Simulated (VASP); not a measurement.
**Sr (Strontium): phonons from a supercell**

Aim: the phonon dispersion and thermal properties of Sr (Strontium). The start is a cell from a database of measured crystal structures.

Program: VASP 6.6.1. Level of theory: LDA; plane waves and PAW (Sr_sv). Results are calculated unless marked as measured.

Report form: the programs' logs are mostly left out.

## 1. Starting point

It takes space group Fm-3m (No. 225, cubic). The conventional cell has a = 6.085 Å, b = 6.085 Å, c = 6.085 Å, α = 90.00°, β = 90.00°, γ = 90.00°. Nearest to Sr lie 12 Sr at 4.30 Å.

## 2. Relax the host

Cell and atoms are relaxed first, so that later runs start from this functional's own cell.

Contents of INCAR:

```
SYSTEM = Sr
PREC = Accurate
ENCUT = 350
EDIFF = 1E-06
NELM = 120
ISMEAR = 0
SIGMA = 0.05
LREAL = .FALSE.
ALGO = Normal
GGA = CA
NBANDS = 11
LORBIT = 11
LWAVE = .FALSE.
LCHARG = .FALSE.
KPAR = 4
IBRION = 2
NSW = 40
ISIF = 3
EDIFFG = -0.02
POTIM = 0.4
```

Contents of POSCAR:

```
Sr
1.0
    0.0000000000      3.0423500000      3.0423500000
    3.0423500000      0.0000000000      3.0423500000
    3.0423500000      3.0423500000      0.0000000000
Sr
1
Direct
    0.0000000000      0.0000000000      0.0000000000
```

Contents of KPOINTS:

```
Automatic mesh
0
Gamma
5 5 5
0 0 0
```

Potentials, in the order of the species: Sr_sv (LDA family, release 64).

Launch:

```
mpirun -np 4 vasp_std
```

Run time: 5.2 s. Hardware: 4 MPI ranks of AMD EPYC 7R43, shared host; peak memory 0.44 GiB.

The gap is read on the k-mesh alone, so it is an upper bound where the band edges lie off the mesh. After so large a change of volume the plane waves of the start cell no longer fit, so the final stress carries a basis-set error. The run keeps the 48 symmetry operations of its start, so it cannot find a distortion of lower symmetry.

Step by step:

| step | energy less that of the first step (eV) | largest force (eV/Å) | pressure (GPa) | volume (Å³) |
| --- | --- | --- | --- | --- |
| 1 | 0.0000 | 0.0000 | -1.71 | 56.32 |
| 2 | -0.0332 | 0.0000 | -1.04 | 52.50 |
| 3 | -0.0471 | 0.0000 | -0.19 | 48.93 |
| 4 | -0.0475 | 0.0000 | 0.01 | 48.24 |

```
conventional cell, symmetrised  before  after   change
                         a (Å)   6.085  5.779   -5.0 %
                         b (Å)   6.085  5.779   -5.0 %
                         c (Å)   6.085  5.779   -5.0 %
              volume (Å³/atom)   56.32  48.24  -14.3 %
```

Final coordinates:

```xyz
1
Lattice="0.0000 2.8893 2.8893 2.8893 0.0000 2.8893 2.8893 2.8893 0.0000" Properties=species:S:1:pos:R:3 pbc="T T T"
Sr    0.0000    0.0000    0.0000
```

A gap read on the k-mesh alone can miss the band edges.

This step gave:

| Property | Result |
| --- | --- |
| electronic cycles | 35 |
| electrons | 10 |
| free energy (TOTEN) | -1.917 eV |
| Fermi energy | 1.755 eV |
| pressure | 0.007289 GPa |
| labelled metallic, from the levels on this mesh | no |
| gap on the k-mesh | 0.6211 eV |
| least direct gap on the k-mesh | 0.6450 eV |

The run ended after 4 ionic steps, 0.047 eV below its first step, once forces and stress met EDIFFG = -0.02.

An edge changed by 5 % against the database cell.

## 3. Relax the host again, on a new basis

The volume changed by more than 5 %, so the plane waves of the start no longer fit; a second relaxation removes that error.

Edit INCAR of step 2 so:

```diff
@@ -16,3 +16,3 @@
 IBRION = 2
-NSW = 40
+NSW = 30
 ISIF = 3
```

Contents of POSCAR:

```
Sr
1.0
    0.0000000000      2.8893397087      2.8893397087
    2.8893397087      0.0000000000      2.8893397087
    2.8893397087      2.8893397087      0.0000000000
Sr
1
Direct
    0.0000000000      0.0000000000      0.0000000000
```

Contents of KPOINTS:

```
Automatic mesh
0
Gamma
6 6 6
0 0 0
```

Launch:

```
mpirun -np 4 vasp_std
```

The job ended after 4.8 s (4 MPI ranks; peak memory 0.42 GiB).

The gap is under twice the smearing width, so the edge states are partly filled and the run can't tell a small gap from a semimetal.

The steps of the relaxation:

```
step  energy less that of the first step (eV)  largest force (eV/Å)  pressure (GPa)  volume (Å³)
   1                                   0.0000                0.0000            0.28        48.24
   2                                  -0.0006                0.0000            0.13        48.71
   3                                  -0.0008                0.0000            0.01        49.13
```

```
conventional cell, symmetrised  before  after  change
                         a (Å)   5.779  5.814  +0.6 %
                         b (Å)   5.779  5.814  +0.6 %
                         c (Å)   5.779  5.814  +0.6 %
              volume (Å³/atom)   48.24  49.13  +1.8 %
```

The relaxed structure:

```xyz
1
Lattice="0.0000 2.9070 2.9070 2.9070 0.0000 2.9070 2.9070 2.9070 0.0000" Properties=species:S:1:pos:R:3 pbc="T T T"
Sr    0.0000    0.0000    0.0000
```

Numbers from this step:

```yaml
electronic_cycles: 25
free_energy_toten: -1.869 eV
energy_at_zero_smearing: -1.866 eV
fermi_energy: 1.839 eV
pressure: 0.005087 GPa
gap_on_the_k_mesh: 0.05200 eV
least_direct_gap_on_the_k_mesh: 0.05200 eV
```

The run ended after 3 ionic steps, 0.001 eV below its first step, once forces and stress met EDIFFG = -0.02.

## 4. Tight relaxation

Force constants are second derivatives, so residual forces and stress must first be far smaller than in an ordinary relaxation. Smearing and mesh differ from the relaxation before, which can move the cell too.

Contents of INCAR:

```
SYSTEM = Sr
PREC = Accurate
ENCUT = 350
EDIFF = 1E-08
NELM = 120
ISMEAR = 1
SIGMA = 0.2
LREAL = .FALSE.
ALGO = Fast
GGA = CA
NBANDS = 11
LORBIT = 11
LWAVE = .FALSE.
LCHARG = .FALSE.
KPAR = 4
IBRION = 1
NSW = 30
ISIF = 3
EDIFFG = -0.002
POTIM = 0.4
```

Contents of POSCAR:

```
Sr
1.0
    0.0000000000      2.9069650259      2.9069650259
    2.9069650259      0.0000000000      2.9069650259
    2.9069650259      2.9069650259      0.0000000000
Sr
1
Direct
    0.0000000000      0.0000000000      0.0000000000
```

Contents of KPOINTS:

```
Automatic mesh
0
Gamma
10 10 10
0 0 0
```

Launch:

```
mpirun -np 4 vasp_std
```

The job ended after 15 s (4 MPI ranks; peak memory 0.45 GiB; 60 s of CPU time).

The k-mesh is coarse for a metal.

Step by step:

```
step  energy less that of the first step (eV)  largest force (eV/Å)  pressure (GPa)  volume (Å³)
   1                                   0.0000                0.0000           -0.18        49.13
   2                                  -0.0003                0.0000           -0.09        48.82
   3                                  -0.0004                0.0000            0.00        48.48
```

```
conventional cell, symmetrised  before  after  change
                         a (Å)   5.814  5.788  -0.4 %
                         b (Å)   5.814  5.788  -0.4 %
                         c (Å)   5.814  5.788  -0.4 %
              volume (Å³/atom)   49.13  48.48  -1.3 %
```

Final coordinates:

```xyz
1
Lattice="0.0000 2.8941 2.8941 2.8941 0.0000 2.8941 2.8941 2.8941 0.0000" Properties=species:S:1:pos:R:3 pbc="T T T"
Sr    0.0000    0.0000    0.0000
```

This step gave:

```yaml
electronic_cycles: 40
free_energy_toten: -1.895 eV
energy_at_zero_smearing: -1.896 eV
fermi_energy: 1.921 eV
pressure: -1.31e-4 GPa
labelled_metallic_from_the_levels_on_this_mesh: yes
```

The run ended after 3 ionic steps, 0.000 eV below its first step, once forces and stress met EDIFFG = -0.002.

## 5. Force constants in the supercell

System of this step: Sr (Strontium). The structure is cubic, space group Fm-3m (No. 225). The conventional cell has a = 5.788 Å, b = 5.788 Å, c = 5.788 Å, α = 90.00°, β = 90.00°, γ = 90.00°. Sr has 12 Sr at 4.09 Å nearest.

Each independent atom is moved by 0.015 Å both ways; the forces give the force constants out to half the supercell.

Contents of INCAR:

```
SYSTEM = Sr
PREC = Accurate
ENCUT = 350
EDIFF = 1E-07
NELM = 120
ISMEAR = 1
SIGMA = 0.2
LREAL = .FALSE.
ALGO = Fast
GGA = CA
LWAVE = .FALSE.
LCHARG = .FALSE.
KPAR = 4
IBRION = 6
NSW = 1
NFREE = 2
POTIM = 0.015
ISIF = 0
ADDGRID = .TRUE.
```

Contents of POSCAR:

```
Sr
1.0
    0.0000000000      8.6823426063      8.6823426063
    8.6823426063      0.0000000000      8.6823426063
    8.6823426063      8.6823426063      0.0000000000
Sr
27
Direct
    0.0000000000      0.0000000000      0.0000000000
    0.0000000000      0.0000000000      0.3333333333
    0.0000000000      0.0000000000      0.6666666667
    0.0000000000      0.3333333333      0.0000000000
    0.0000000000      0.3333333333      0.3333333333
    0.0000000000      0.3333333333      0.6666666667
    0.0000000000      0.6666666667      0.0000000000
    0.0000000000      0.6666666667      0.3333333333
    0.0000000000      0.6666666667      0.6666666667
    0.3333333333      0.0000000000      0.0000000000
    0.3333333333      0.0000000000      0.3333333333
    0.3333333333      0.0000000000      0.6666666667
    0.3333333333      0.3333333333      0.0000000000
    0.3333333333      0.3333333333      0.3333333333
    0.3333333333      0.3333333333      0.6666666667
    0.3333333333      0.6666666667      0.0000000000
    0.3333333333      0.6666666667      0.3333333333
    0.3333333333      0.6666666667      0.6666666667
    0.6666666667      0.0000000000      0.0000000000
    0.6666666667      0.0000000000      0.3333333333
    0.6666666667      0.0000000000      0.6666666667
    0.6666666667      0.3333333333      0.0000000000
    0.6666666667      0.3333333333      0.3333333333
    0.6666666667      0.3333333333      0.6666666667
    0.6666666667      0.6666666667      0.0000000000
    0.6666666667      0.6666666667      0.3333333333
    0.6666666667      0.6666666667      0.6666666667
```

Contents of KPOINTS:

```
Automatic mesh
0
Gamma
3 3 3
0 0 0
```

Launch:

```
mpirun -np 4 vasp_std
```

Elapsed: 56 min, on 4 MPI ranks; peak memory 6.7 GiB; 3.7 h of CPU time.

The last energy, forces, stress and levels in OUTCAR belong to the last displaced cell, not to the cell of POSCAR.

Numbers from this step:

```yaml
electrons: 270
lowest_frequency: 9.82e-7 cm⁻¹
highest_frequency: 115.2 cm⁻¹
dynamically_stable: yes
zero_point_energy: 13.67 meV/atom
heat_capacity_300: 24.67 J/K/mol of atoms
entropy_300: 52.40 J/K/mol of atoms
```

No long-range dipole term. Phonon branches along the path, in cm⁻¹:

| point | branch 1 | branch 2 | branch 3 |
| --- | --- | --- | --- |
| Γ | 0 | 0 | 0 |
| 0.47 of the way | 56 | 56 | 69 |
| X | 80 | 80 | 115 |
| 0.47 of the way | 76 | 85 | 111 |
| W | 70 | 98 | 98 |
| 0.47 of the way | 70 | 92 | 103 |
| K | 70 | 88 | 106 |
| 0.47 of the way | 39 | 68 | 82 |
| Γ | 0 | 0 | 0 |
| 0.47 of the way | 35 | 35 | 71 |
| L | 48 | 48 | 104 |
| 0.47 of the way | 56 | 70 | 103 |
| U | 70 | 88 | 106 |
| 0.47 of the way | 70 | 91 | 104 |
| W | 70 | 98 | 98 |
| 0.47 of the way | 60 | 80 | 102 |
| L | 48 | 48 | 104 |
| 0.53 of the way | 58 | 74 | 102 |
| K | 70 | 88 | 106 |
| jump to U | 70 | 88 | 106 |
| 0.53 of the way | 78 | 82 | 113 |
| X | 80 | 80 | 115 |

The phonon density of states has structure finer than the step of the table below, so its rows give means over 5 cm⁻¹, whole bins alone (the curve runs from -11.5 to 126 cm⁻¹). Peaks (cm⁻¹: height): 69.1: 0.0548, 102.2: 0.0953.

Phonon density of states against frequency; means over each step:

```csv
frequency (cm⁻¹),phonon density of states (states/cm⁻¹/cell)
0,3.8e-6
5,9.8e-5
10,5.9e-4
15,0.00150
20,0.00282
25,0.00467
30,0.00729
35,0.0107
40,0.0158
45,0.0238
50,0.0383
55,0.0429
60,0.0466
65,0.0508
70,0.0502
75,0.0416
80,0.0392
85,0.0397
90,0.0378
95,0.0351
100,0.0674
105,0.0306
110,0.0112
115,0.00226
120,0
```

Heat capacity at constant volume against temperature:

temperature (K), heat capacity at constant volume (J/K/mol of atoms) and a bar:
```
        0        0.0 
       25        7.7 #########
       75       21.0 #########################
      100       22.6 ###########################
      150       23.9 #############################
      175       24.1 #############################
      200       24.3 #############################
      250       24.5 ##############################
      275       24.6 ##############################
      300       24.7 ##############################
      350       24.7 ##############################
      375       24.8 ##############################
      425       24.8 ##############################
      450       24.8 ##############################
      475       24.8 ##############################
      525       24.9 ##############################
      550       24.9 ##############################
      575       24.9 ##############################
      625       24.9 ##############################
      650       24.9 ##############################
      700       24.9 ##############################
      725       24.9 ##############################
      750       24.9 ##############################
      800       24.9 ##############################
      825       24.9 ##############################
      850       24.9 ##############################
      900       24.9 ##############################
      925       24.9 ##############################
      975       24.9 ##############################
     1000       24.9 ##############################
```

Vibrational entropy against temperature:

temperature (K), vibrational entropy (J/K/mol of atoms) and a bar:
```
        0        0.0 
       25        3.2 #
       50       12.0 ####
       75       19.8 #######
      100       26.1 ##########
      125       31.2 ###########
      150       35.5 #############
      200       42.5 ###############
      225       45.3 #################
      250       47.9 #################
      275       50.3 ##################
      300       52.4 ###################
      325       54.4 ####################
      350       56.2 ####################
      375       57.9 #####################
      400       59.5 ######################
      425       61.0 ######################
      450       62.4 #######################
      475       63.8 #######################
      525       66.3 ########################
      550       67.4 #########################
      575       68.5 #########################
      600       69.6 #########################
      625       70.6 ##########################
      650       71.6 ##########################
      675       72.5 ##########################
      700       73.4 ###########################
      725       74.3 ###########################
      750       75.1 ###########################
      775       76.0 ############################
      800       76.7 ############################
      850       78.3 #############################
      875       79.0 #############################
      900       79.7 #############################
      925       80.4 #############################
      950       81.0 ##############################
      975       81.7 ##############################
     1000       82.3 ##############################
```

## 6. Results

```yaml
highest_frequency: 115 cm⁻¹
lowest_frequency: 9.8e-7 cm⁻¹
zero_point_energy: 13.7 meV/atom
heat_capacity_300: 24.7 J/K/mol of atoms
entropy_300: 52.4 J/K/mol of atoms
```

What this shows: The spectrum reaches 115 cm⁻¹, and its lowest point lies at 0 cm⁻¹. No mode is imaginary, so the structure is a local minimum as far as this supercell can tell. Frequencies between the wave vectors that fit the supercell are interpolated. The relaxed cell's volume lies -13.9 % from the database cell's, so the frequencies belong to that other cell.

[Lines on the potential files, build, host, timing and source positions are cut from VASP's logs without a mark.]

[Logs are printed without paths, hosts, clocks, repeated set-up lines and the standing remarks that a program may print on its own settings, such as how far it seeks lower states.]

[Hosts, paths, dates, database ids (printed as entryN), source tags and the programs' standing remarks are cut or masked in the printed files.]

[Runs that stopped without an error message from VASP are left out.]
